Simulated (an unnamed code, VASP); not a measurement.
# AlGaP2 in two plane-wave programs, part 2 of 2

Wanted: the spread between two codes on one cell, functional and k mesh. The cell is taken from a series of runs on this material, whose earlier steps may have relaxed, scaled, displaced or heated it; both programs get it as it stands.

VASP 6.6.1 and the unnamed code.

So far: Starting point; VASP: zone-centre phonons, PBEsol.

## Step 2: VASP: zone-centre phonons, PBEsol (continued)

Level of this step: PBEsol; plane waves and PAW (Al, Ga_d, P) (VASP).

Numbers of over 12 decimals in the logs are rounded to 6 here.

From OUTCAR (step 2):

```text
NELECT = 26.04

 ion  position               nearest neighbor table
   1  0.500  0.500  0.500-   3 2.36   4 2.36   4 2.36   3 2.36
   2  0.000  0.000  0.000-   3 2.36   4 2.36   3 2.36   4 2.36
   3  0.000  0.500  0.250-   2 2.36   2 2.36   1 2.36   1 2.36
   4  0.500  0.000  0.750-   2 2.36   2 2.36   1 2.36   1 2.36

  LATTYP: Found a simple tetragonal cell.
 ALAT       =     3.8590823441
 C/A-ratio  =     1.4128612396

 Subroutine GETGRP returns: Found  8 space group operations
 (whereof  8 operations were pure point group operations)

The static configuration has the point symmetry D_2d.

 Found     84 irreducible k-points:

   k-points           NKPTS =     84   k-points in BZ     NKDIM =     84   number of bands    NBANDS=     19

   dimension x,y,z NGX =    28 NGY =   28 NGZ =   40
   dimension x,y,z NGXF=    56 NGYF=   56 NGZF=   80

   ENCUT  =  500.0 eV  36.75 Ry    6.06 a.u.   7.04  7.04  9.94*2*pi/ulx,y,z

 k-points in reciprocal lattice and weights: Automatic mesh
   0.00000000  0.00000000  0.00000000       0.002
   0.10000000  0.00000000  0.00000000       0.007
   0.20000000  0.00000000  0.00000000       0.007
   0.30000000  0.00000000  0.00000000       0.007
   0.40000000  0.00000000  0.00000000       0.007
   0.50000000  0.00000000  0.00000000       0.003
   0.10000000  0.10000000  0.00000000       0.007
   0.20000000  0.10000000  0.00000000       0.013
   0.30000000  0.10000000  0.00000000       0.013
[...]
0.50000000  0.40000000  0.50000000       0.007
   0.50000000  0.50000000  0.50000000       0.002

 average (electrostatic) potential at core
       1 -74.9398       2 -65.0205       3 -82.9668       4 -82.9668

  Total        0.3214830      0.3214830      0.3580327      0.0000000      0.0000000      0.0000000
  in kB        6.3433256      6.3433256      7.0645031      0.0000000      0.0000000      0.0000000
  external PRESSURE =       6.5837181 kB  Pullay stress =       0.0000000 kB

  energy-cutoff  :      500.00
  volume of cell :       81.20
      direct lattice vectors                 reciprocal lattice vectors
     3.859082344  0.000000000  0.000000000     0.259128961  0.000000000  0.000000000
     0.000000000  3.859082344  0.000000000     0.000000000  0.259128961  0.000000000
     0.000000000  0.000000000  5.452347864     0.000000000  0.000000000  0.183407227

 POSITION                                       TOTAL-FORCE (eV/Angst)
 -----------------------------------------------------------------------------------
      1.92954      1.92954      2.72617         0.000000      0.000000      0.000000
      0.00000      0.00000      0.00000         0.000000      0.000000      0.000000
      0.00000      1.92954      1.36133         0.000000     -0.000000      0.004732
      1.92954      0.00000      4.09101         0.000000      0.000000     -0.004732
 -----------------------------------------------------------------------------------
    total drift:                               -0.000000     -0.000000     -0.000000

 Eigenvectors and eigenvalues of the dynamical matrix
 ----------------------------------------------------

   1 f  =   12.891663 THz    81.000707 2PiTHz  430.019590 cm-1    53.315610 meV
             X         Y         Z           dx          dy          dz
      1.929541  1.929541  2.726174    -0.398991    0.590800    0.000000
      0.000000  0.000000  0.000000    -0.034483    0.051059   -0.000000
      0.000000  1.929541  1.361333     0.389404   -0.051461    0.000000
      1.929541  0.000000  4.091015     0.034754   -0.576605    0.000000

   2 f  =   12.891663 THz    81.000707 2PiTHz  430.019590 cm-1    53.315610 meV
             X         Y         Z           dx          dy          dz
      1.929541  1.929541  2.726174    -0.590800   -0.398991   -0.000000
      0.000000  0.000000  0.000000    -0.051059   -0.034483   -0.000000
      0.000000  1.929541  1.361333     0.576605    0.034754   -0.000000
      1.929541  0.000000  4.091015     0.051461    0.389404    0.000000

   3 f  =   12.705950 THz    79.833838 2PiTHz  423.824872 cm-1    52.547563 meV
             X         Y         Z           dx          dy          dz
      1.929541  1.929541  2.726174     0.000000   -0.000000   -0.791530
      0.000000  0.000000  0.000000    -0.000000   -0.000000   -0.078967
      0.000000  1.929541  1.361333    -0.000000   -0.000000    0.428512
      1.929541  0.000000  4.091015     0.000000    0.000000    0.428512

   4 f  =   10.517381 THz    66.082651 2PiTHz  350.822055 cm-1    43.496372 meV
             X         Y         Z           dx          dy          dz
      1.929541  1.929541  2.726174     0.000000   -0.000000    0.000000
      0.000000  0.000000  0.000000    -0.000000   -0.000000   -0.000000
      0.000000  1.929541  1.361333    -0.000000    0.000000    0.707107
      1.929541  0.000000  4.091015     0.000000    0.000000   -0.707107

   5 f  =   10.290986 THz    64.660170 2PiTHz  343.270331 cm-1    42.560078 meV
             X         Y         Z           dx          dy          dz
      1.929541  1.929541  2.726174     0.000345   -0.000654    0.000000
      0.000000  0.000000  0.000000    -0.230624    0.437281   -0.000000
      0.000000  1.929541  1.361333    -0.055914   -0.761527   -0.000000
      1.929541  0.000000  4.091015     0.401632    0.106018    0.000000

   6 f  =   10.290986 THz    64.660170 2PiTHz  343.270331 cm-1    42.560078 meV
             X         Y         Z           dx          dy          dz
      1.929541  1.929541  2.726174    -0.000654   -0.000345   -0.000000
      0.000000  0.000000  0.000000     0.437281    0.230624    0.000000
      0.000000  1.929541  1.361333     0.106018   -0.401632    0.000000
      1.929541  0.000000  4.091015    -0.761527    0.055914   -0.000000

   7 f  =    8.565324 THz    53.817520 2PiTHz  285.708464 cm-1    35.423319 meV
             X         Y         Z           dx          dy          dz
      1.929541  1.929541  2.726174     0.000000   -0.000000    0.450559
      0.000000  0.000000  0.000000     0.000000    0.000000   -0.745354
      0.000000  1.929541  1.361333     0.000000   -0.000000    0.347450
      1.929541  0.000000  4.091015    -0.000000   -0.000000    0.347450

   8 f  =    3.484962 THz    21.896659 2PiTHz  116.245805 cm-1    14.412636 meV
             X         Y         Z           dx          dy          dz
      1.929541  1.929541  2.726174    -0.523235    0.219217    0.000000
      0.000000  0.000000  0.000000     0.515241   -0.215868    0.000000
      0.000000  1.929541  1.361333    -0.510592   -0.094362   -0.000000
      1.929541  0.000000  4.091015     0.225226    0.213921    0.000000

   9 f  =    3.484962 THz    21.896659 2PiTHz  116.245805 cm-1    14.412636 meV
             X         Y         Z           dx          dy          dz
      1.929541  1.929541  2.726174    -0.219217   -0.523235   -0.000000
      0.000000  0.000000  0.000000     0.215868    0.515241    0.000000
      0.000000  1.929541  1.361333    -0.213921    0.225226   -0.000000
      1.929541  0.000000  4.091015     0.094362   -0.510592   -0.000000

  10 f/i=    0.001214 THz     0.007627 2PiTHz    0.040490 cm-1     0.005020 meV
             X         Y         Z           dx          dy          dz
      1.929541  1.929541  2.726174    -0.387035   -0.141892   -0.000000
      0.000000  0.000000  0.000000    -0.622600   -0.228253   -0.000000
      0.000000  1.929541  1.361333    -0.414667   -0.152109   -0.000000
      1.929541  0.000000  4.091015    -0.414903   -0.152022   -0.000000

  11 f/i=    0.001214 THz     0.007627 2PiTHz    0.040490 cm-1     0.005020 meV
             X         Y         Z           dx          dy          dz
      1.929541  1.929541  2.726174    -0.141892    0.387035    0.000000
      0.000000  0.000000  0.000000    -0.228253    0.622600    0.000000
      0.000000  1.929541  1.361333    -0.152022    0.414903    0.000000
      1.929541  0.000000  4.091015    -0.152109    0.414667    0.000000

  12 f/i=    0.010914 THz     0.068577 2PiTHz    0.364065 cm-1     0.045138 meV
             X         Y         Z           dx          dy          dz
      1.929541  1.929541  2.726174     0.000000   -0.000000    0.412888
      0.000000  0.000000  0.000000     0.000000   -0.000000    0.661975
      0.000000  1.929541  1.361333     0.000000   -0.000000    0.442330
      1.929541  0.000000  4.091015     0.000000   -0.000000    0.442330

 ELASTIC MODULI CONTR FROM IONIC RELAXATION (kBar)
 Direction    XX          YY          ZZ          XY          YZ          ZX
 --------------------------------------------------------------------------------
 XX        -279.7691    276.5934      0.2387      0.0000      0.0000     -0.0000
 YY         276.5934   -279.7691      0.2387      0.0000     -0.0000      0.0000
 ZZ           0.2387      0.2387     -0.0359      0.0000     -0.0000      0.0000
 XY           0.0000      0.0000      0.0000      0.0000      0.0000      0.0000
 YZ           0.0000     -0.0000     -0.0000      0.0000   -258.0081      0.0000
 ZX          -0.0000      0.0000      0.0000      0.0000      0.0000   -289.5352
 --------------------------------------------------------------------------------
```

The cell is charged against a uniform background. Energies printed during the response cycles are not total energies of the cell.

## Step 3: unnamed code: zone-centre phonons, PBEsol

The unnamed code runs on its default PAW (the set named soft_2) files.

The same cell, functional, mesh and smearing now go to the unnamed code, which takes its cutoff from its data sets.

File input.yaml:

```yaml
crystal:
  lattice:
    - [3.8590823441, 0.0, 0.0]
    - [0.0, 3.8590823441, 0.0]
    - [0.0, 0.0, 5.4523478643]
  atoms:
    - { symbol: Al, position: [0.5, 0.5, 0.5] }
    - { symbol: Ga, position: [0.0, 0.0, 0.0] }
    - { symbol: P, position: [0.0, 0.5, 0.2496783549] }
    - { symbol: P, position: [0.5, 0.0, 0.7503216451] }
total_charge: -0.04
kpoints:
  mp_grid: { grid: [10, 10, 6] }
hamiltonian:
  xc: pbesol
scf:
  occupations: { method: fermi_dirac, width: 0.1 }
  n_extra_bands: 10
output:
  eigenvalues: true
phonons:
  method: dfpt
```

Launch:

```
$ dft run input.yaml --threads 4 --pin off --max-ram 8192MiB --backend cpu --events-out ev --progress --plain --runs-dir out
```

The log of the run:

```text
scf.n_extra_bands = 10 over 14 filled bands (N_el = 26.0): the run solves 24 bands
zone centre: on kpoints.mp_grid the ground state, and the responses unless they are solved on pairs of k-points, stand on 144 of the mesh's 600 k-points, reduced under 4 symmetry operations, with k and −k counted as one. Each operation leaves every solved displacement unchanged or reverses it
Engine: dft, aarch64-unknown-linux-gnu
Pseudopotentials: kind: paw
Pseudopotential: Al, paw, valence charge 3, recommended cutoff 420 eV (normal), Al.paw
Pseudopotential: Ga, paw, valence charge 13, recommended cutoff 420 eV (normal), Ga.paw
Pseudopotential: P, paw, valence charge 5, recommended cutoff 420 eV (normal), P.paw
Functional definition: PBEsol
  exchange = pbesol_x
  correlation = pbesol_c
Crystal: 4 atoms, lattice volume = 81.199 Å³
Basis set: ecut = 420 eV, 1611 PW (Γ), exchange–correlation on 54×54×80 points (8 copies of the dense FFT grid, shifted against one another)
Bands: 24, of which v1, the nominal top of the filled ones, is band 13 counted from 1 (12 counted from 0)
Symmetry: 8 space group operations
k-points: 144 of 600 (irreducible under 4 space group operations, time reversal used)
Non-local potential: Al, projectors of the file, l = 0: 2, l = 1: 2, l = 2: 1
Non-local potential: Ga, projectors of the file, l = 0: 2, l = 1: 2, l = 2: 3, l = 3: 1
Non-local potential: P, projectors of the file, l = 0: 2, l = 1: 2, l = 2: 2
PAW form: soft (Blöchl's): semilocal exchange-correlation on the pseudo side does not see the compensation charge
PAW frozen core: Al, regenerated for the run's functional, and the local potential with it (the file was generated under x = pbe(κ = 0.804, μ = 0.219515), c = pbe(β = 0.066725))
PAW frozen core: Ga, regenerated for the run's functional, and the local potential with it (the file was generated under x = pbe(κ = 0.804, μ = 0.219515), c = pbe(β = 0.066725))
PAW frozen core: P, regenerated for the run's functional, and the local potential with it (the file was generated under x = pbe(κ = 0.804, μ = 0.219515), c = pbe(β = 0.066725))
PAW one-centre angular grid: Al, 110 points (default); XC on 64 Gauss nodes
PAW one-centre angular grid: Ga, 590 points (default); XC on 64 Gauss nodes
PAW one-centre angular grid: P, 110 points (default); XC on 64 Gauss nodes
Initial density: superposition of atomic densities (neutral atoms scaled as one to the charged cell's electrons: chi_scale 0, normalization atom), corrected by the library's trained network
Initial wavefunctions: pseudopotential atomic-orbital guess
Functional: x = pbesol(κ = 0.804, μ = 0.123457), c = pbesol(β = 0.046)
SCF iter   1: F=—  HF=-5749.496611 eV  |F-HF|=—  |Δ(HF+E_count)|=         —  Δρ=6.23e-3  dr2=3.74e-2  ethr=1.77e-3  ⟨swp⟩=8.1  Hψ=21954  notcnv=0  defer=86
preconditioner: auto → Kerker (q_TF=auto, 2.257 Å⁻¹)  [metal: Δε(μ)=0.057 eV  Ē_g=14.761 eV  σ=0.100 eV  W_gap=0.14  n_scr=14 (ndim 8)  ℏωp=21.0 eV  f_vac=0.000  D(μ)=0.25/eV (n_scr^D=0)]
SCF iter   2: F=—  HF=-5749.484317 eV  |F-HF|=—  |Δ(HF+E_count)|=   1.23e-2  Δρ=3.51e-3  dr2=1.37e-2  ethr=1.43e-4  ⟨swp⟩=2.5  Hψ=6221  notcnv=0  defer=118
SCF iter   3: F=—  HF=-5749.480115 eV  |F-HF|=—  |Δ(HF+E_count)|=   4.20e-3  Δρ=8.84e-4  dr2=7.28e-4  ethr=5.24e-5  ⟨swp⟩=2.3  Hψ=5014  notcnv=0  defer=118
SCF iter   4: F=—  HF=-5749.480334 eV  |F-HF|=—  |Δ(HF+E_count)|=   2.19e-4  Δρ=4.42e-4  dr2=1.95e-4  ethr=2.79e-6  ⟨swp⟩=2.3  Hψ=4997  notcnv=0  defer=118
SCF iter   5: F=—  HF=-5749.480417 eV  |F-HF|=—  |Δ(HF+E_count)|=   8.25e-5  Δρ=1.04e-4  dr2=9.60e-6  ethr=7.49e-7  ⟨swp⟩=3.0  Hψ=5374  notcnv=0  defer=119
SCF iter   6: F=—  HF=-5749.480424 eV  |F-HF|=—  |Δ(HF+E_count)|=   7.00e-6  Δρ=1.36e-4  dr2=7.28e-6  ethr=3.69e-8  ⟨swp⟩=2.0  Hψ=5216  notcnv=0  defer=119
SCF iter   7: F=—  HF=-5749.480420 eV  |F-HF|=—  |Δ(HF+E_count)|=   3.54e-6  Δρ=5.42e-5  dr2=1.24e-6  ethr=2.79e-8  ⟨swp⟩=2.0  Hψ=4201  notcnv=0  defer=119
SCF iter   8: F=—  HF=-5749.480419 eV  |F-HF|=—  |Δ(HF+E_count)|=   9.34e-7  Δρ=6.79e-6  dr2=3.10e-8  ethr=4.74e-9  ⟨swp⟩=2.3  Hψ=4910  notcnv=0  defer=119
SCF iter   9: F=—  HF=-5749.480419 eV  |F-HF|=—  |Δ(HF+E_count)|=   1.32e-8  Δρ=8.35e-7  dr2=1.46e-9  ethr=1.19e-10  ⟨swp⟩=2.1  Hψ=4953  notcnv=0  defer=119
SCF iter  10: F=—  HF=-5749.480419 eV  |F-HF|=—  |Δ(HF+E_count)|=  2.78e-10  Δρ=2.13e-7  dr2=8.79e-11  ethr=5.62e-12  ⟨swp⟩=2.4  Hψ=4219  notcnv=0  defer=119
SCF iter  11: F=-5749.480419 eV  HF=-5749.480419 eV  |F-HF|=0.00e0  |Δ(HF+E_count)|=  2.55e-11  Δρ=4.58e-8  dr2=3.26e-12  ethr=1.00e-12  ⟨swp⟩=13.1  Hψ=19666  notcnv=0
SCF 1 converged in 11 iterations: F = -5749.480419 eV  dr2 = 3.26e-12
  greatest PAW one-centre occupation: 0.994 electrons in one spin orbital (limit 2), on the Ga atom at site 1 (counted from 0), in its partial waves of l = 2
DFPT response loops at Γ: preconditioner auto → Kerker (q_TF=auto, 2.257 Å⁻¹) (partly filled bands, converged f_vac=0.000); β = 1.00, the filter's whole step (`scf.mixing.beta` (0.50) is not read by the response loops under this deck's `scf.mixing.preconditioner`; to damp them name `kerker` or `kerker_dos`, under which they read `scf.mixing.beta`, and type it under 1.00, their step now; both keys bind the ground state too); Broyden in place of MSR1
SCF converged after 11 iterations
Free energy (F): -5749.480419 eV
Harris-Foulkes:  -5749.480419 eV  (|F-HF|=0.00e0)
Internal energy: -5749.471675 eV  (E = F + TS)
E sigma→0 (E₀):  -5749.476047 eV
Entropy (-TS):   -0.008744 eV (-2.186 meV/atom)
Fermi energy:    7.535370 eV
--- Per-component energies (eV) ---
  E_band       = -64.071289
  E_kinetic    = 280.195427
  E_local      = -2585.790422  (includes V_loc(G=0)·N_el)
  E_nonlocal   = 505.222936
  E_hartree    = 1188.159482
  E_xc         = -230.516579
  E_vxc        = -209.418245  (∫ρ·V_xc dr)
  E_paw        = -3512.916791  (= ΣΔE_a)
  E_vpaw       = -430.599873  (= ΣTr[D̂ρ^β])
  E_aug_tail   = -0.000108  (compensation charges beyond the density's cutoff)
  E_ewald      = -1394.799929
  E_core_change = 0.974309  (= ΣΔE_core)
  E_smearing   = -0.008744  (= −TS)
  E_closure    = 0.000000  (closes the sum)
  E_deformation_potential = -0.511291  (in the stress; not in F)
  Σ components = -5749.480419   (vs F -5749.480419, Δ=0.00e0)
--- Band table (eV; the first three rows and the last of 144) ---
  k-point 0: bands = [... 9 lower, 3.5570, 5.9271, 5.9747, 5.9747, 7.5085, 7.7348, 8.7264, 10.1335, ... 7 higher]
  k-point 1: bands = [... 9 lower, 3.6620, 5.2513, 5.6973, 5.6973, 7.4991, 8.1754, 9.2910, 9.8112, ... 7 higher]
  k-point 2: bands = [... 9 lower, 3.9667, 4.0428, 5.1076, 5.1076, 7.7955, 8.8646, 9.1192, 10.1599, ... 7 higher]
  k-point 143: bands = [... 9 lower, 2.4445, 2.6685, 2.8098, 2.8098, 10.3497, 10.3497, 11.0688, 11.6292, ... 7 higher]
--- Phonons (Γ-DFPT): 7 representative perturbations + reference, on 144 of 600 k-points (Σ response iterations 23) ---
  k mesh reduced under 4 symmetry operations, with k and −k counted as one. Each operation leaves every solved displacement unchanged or reverses it
  ASR residual: 5.780e-5 → 0.000e0 eV/Å²; symmetrization residual: 3.098e-6 eV/Å²
  ASR residual per site (eV/Å²): 5.78e-5 6.47e-6 8.04e-6 8.04e-6
  Γ frequencies (cm⁻¹): 0.00 0.00 0.00 116.38 116.38 285.79 344.64 344.64 351.17 424.20 429.71 429.71
  non-analytic LO–TO correction: not included (Born effective charges unavailable; polar crystals: no LO–TO splitting at Γ)
```

Run time: 84 s. Hardware: 4 threads of Arm Neoverse N1, shared host; peak memory 1 GiB.

## Step 4: Differences

Known differences besides the potentials themselves: the cutoff is 420 eV in the unnamed code and 500 eV in VASP; the unnamed code makes its cores anew for this functional, VASP keeps those of its PBE data sets. Total energies have different zeros and are not compared.

Both answers:

| quantity | unnamed code | VASP | difference |
| --- | --- | --- | --- |
| optical mode 1 to 2 (cm⁻¹) | 116.4 | 116.2 | +0.12 % |
| optical mode 3 (cm⁻¹) | 285.8 | 285.7 | +0.03 % |
| optical mode 4 to 5 (cm⁻¹) | 344.6 | 343.3 | +0.40 % |
| optical mode 6 (cm⁻¹) | 351.2 | 350.8 | +0.10 % |
| optical mode 7 (cm⁻¹) | 424.2 | 423.8 | +0.09 % |
| optical mode 8 to 9 (cm⁻¹) | 429.7 | 430.0 | -0.07 % |

Modes are paired by rising frequency, not by their patterns, so a pair may set unlike modes beside each other; they are those without the splitting of longitudinal modes. The cell carries a charge of -0.04 e against a uniform background, so its pressure also hangs on how the neutralising background is counted, and in a defect's cell a gap may be the spacing between its levels.

## Step 5: Summary of results

```yaml
r_m_s_difference_of_the_optical_zone_centre_modes_each_program_s_sorted_by_frequency_zone_centre_phonons_pbesol: 0.69 cm⁻¹
```

In words: The r.m.s. difference of the optical zone-centre modes, each program's sorted by frequency is 0.69 cm⁻¹ (zone-centre phonons, PBEsol). Such differences can come from data sets, numerical settings and the points named under the comparisons, not from the functional's error against experiment.

[Lines on the potential files, build, host, timing and source positions are cut from VASP's logs without a mark.]

[Logs are printed without paths, hosts, clocks, repeated set-up lines and the standing remarks that a program may print on its own settings, such as how far it seeks lower states.]

[Hosts, paths, dates, database ids (printed as entryN), source tags and the programs' standing remarks are cut or masked in the printed files.]

[VASP runs that did not converge can be left out without a line of their own.]
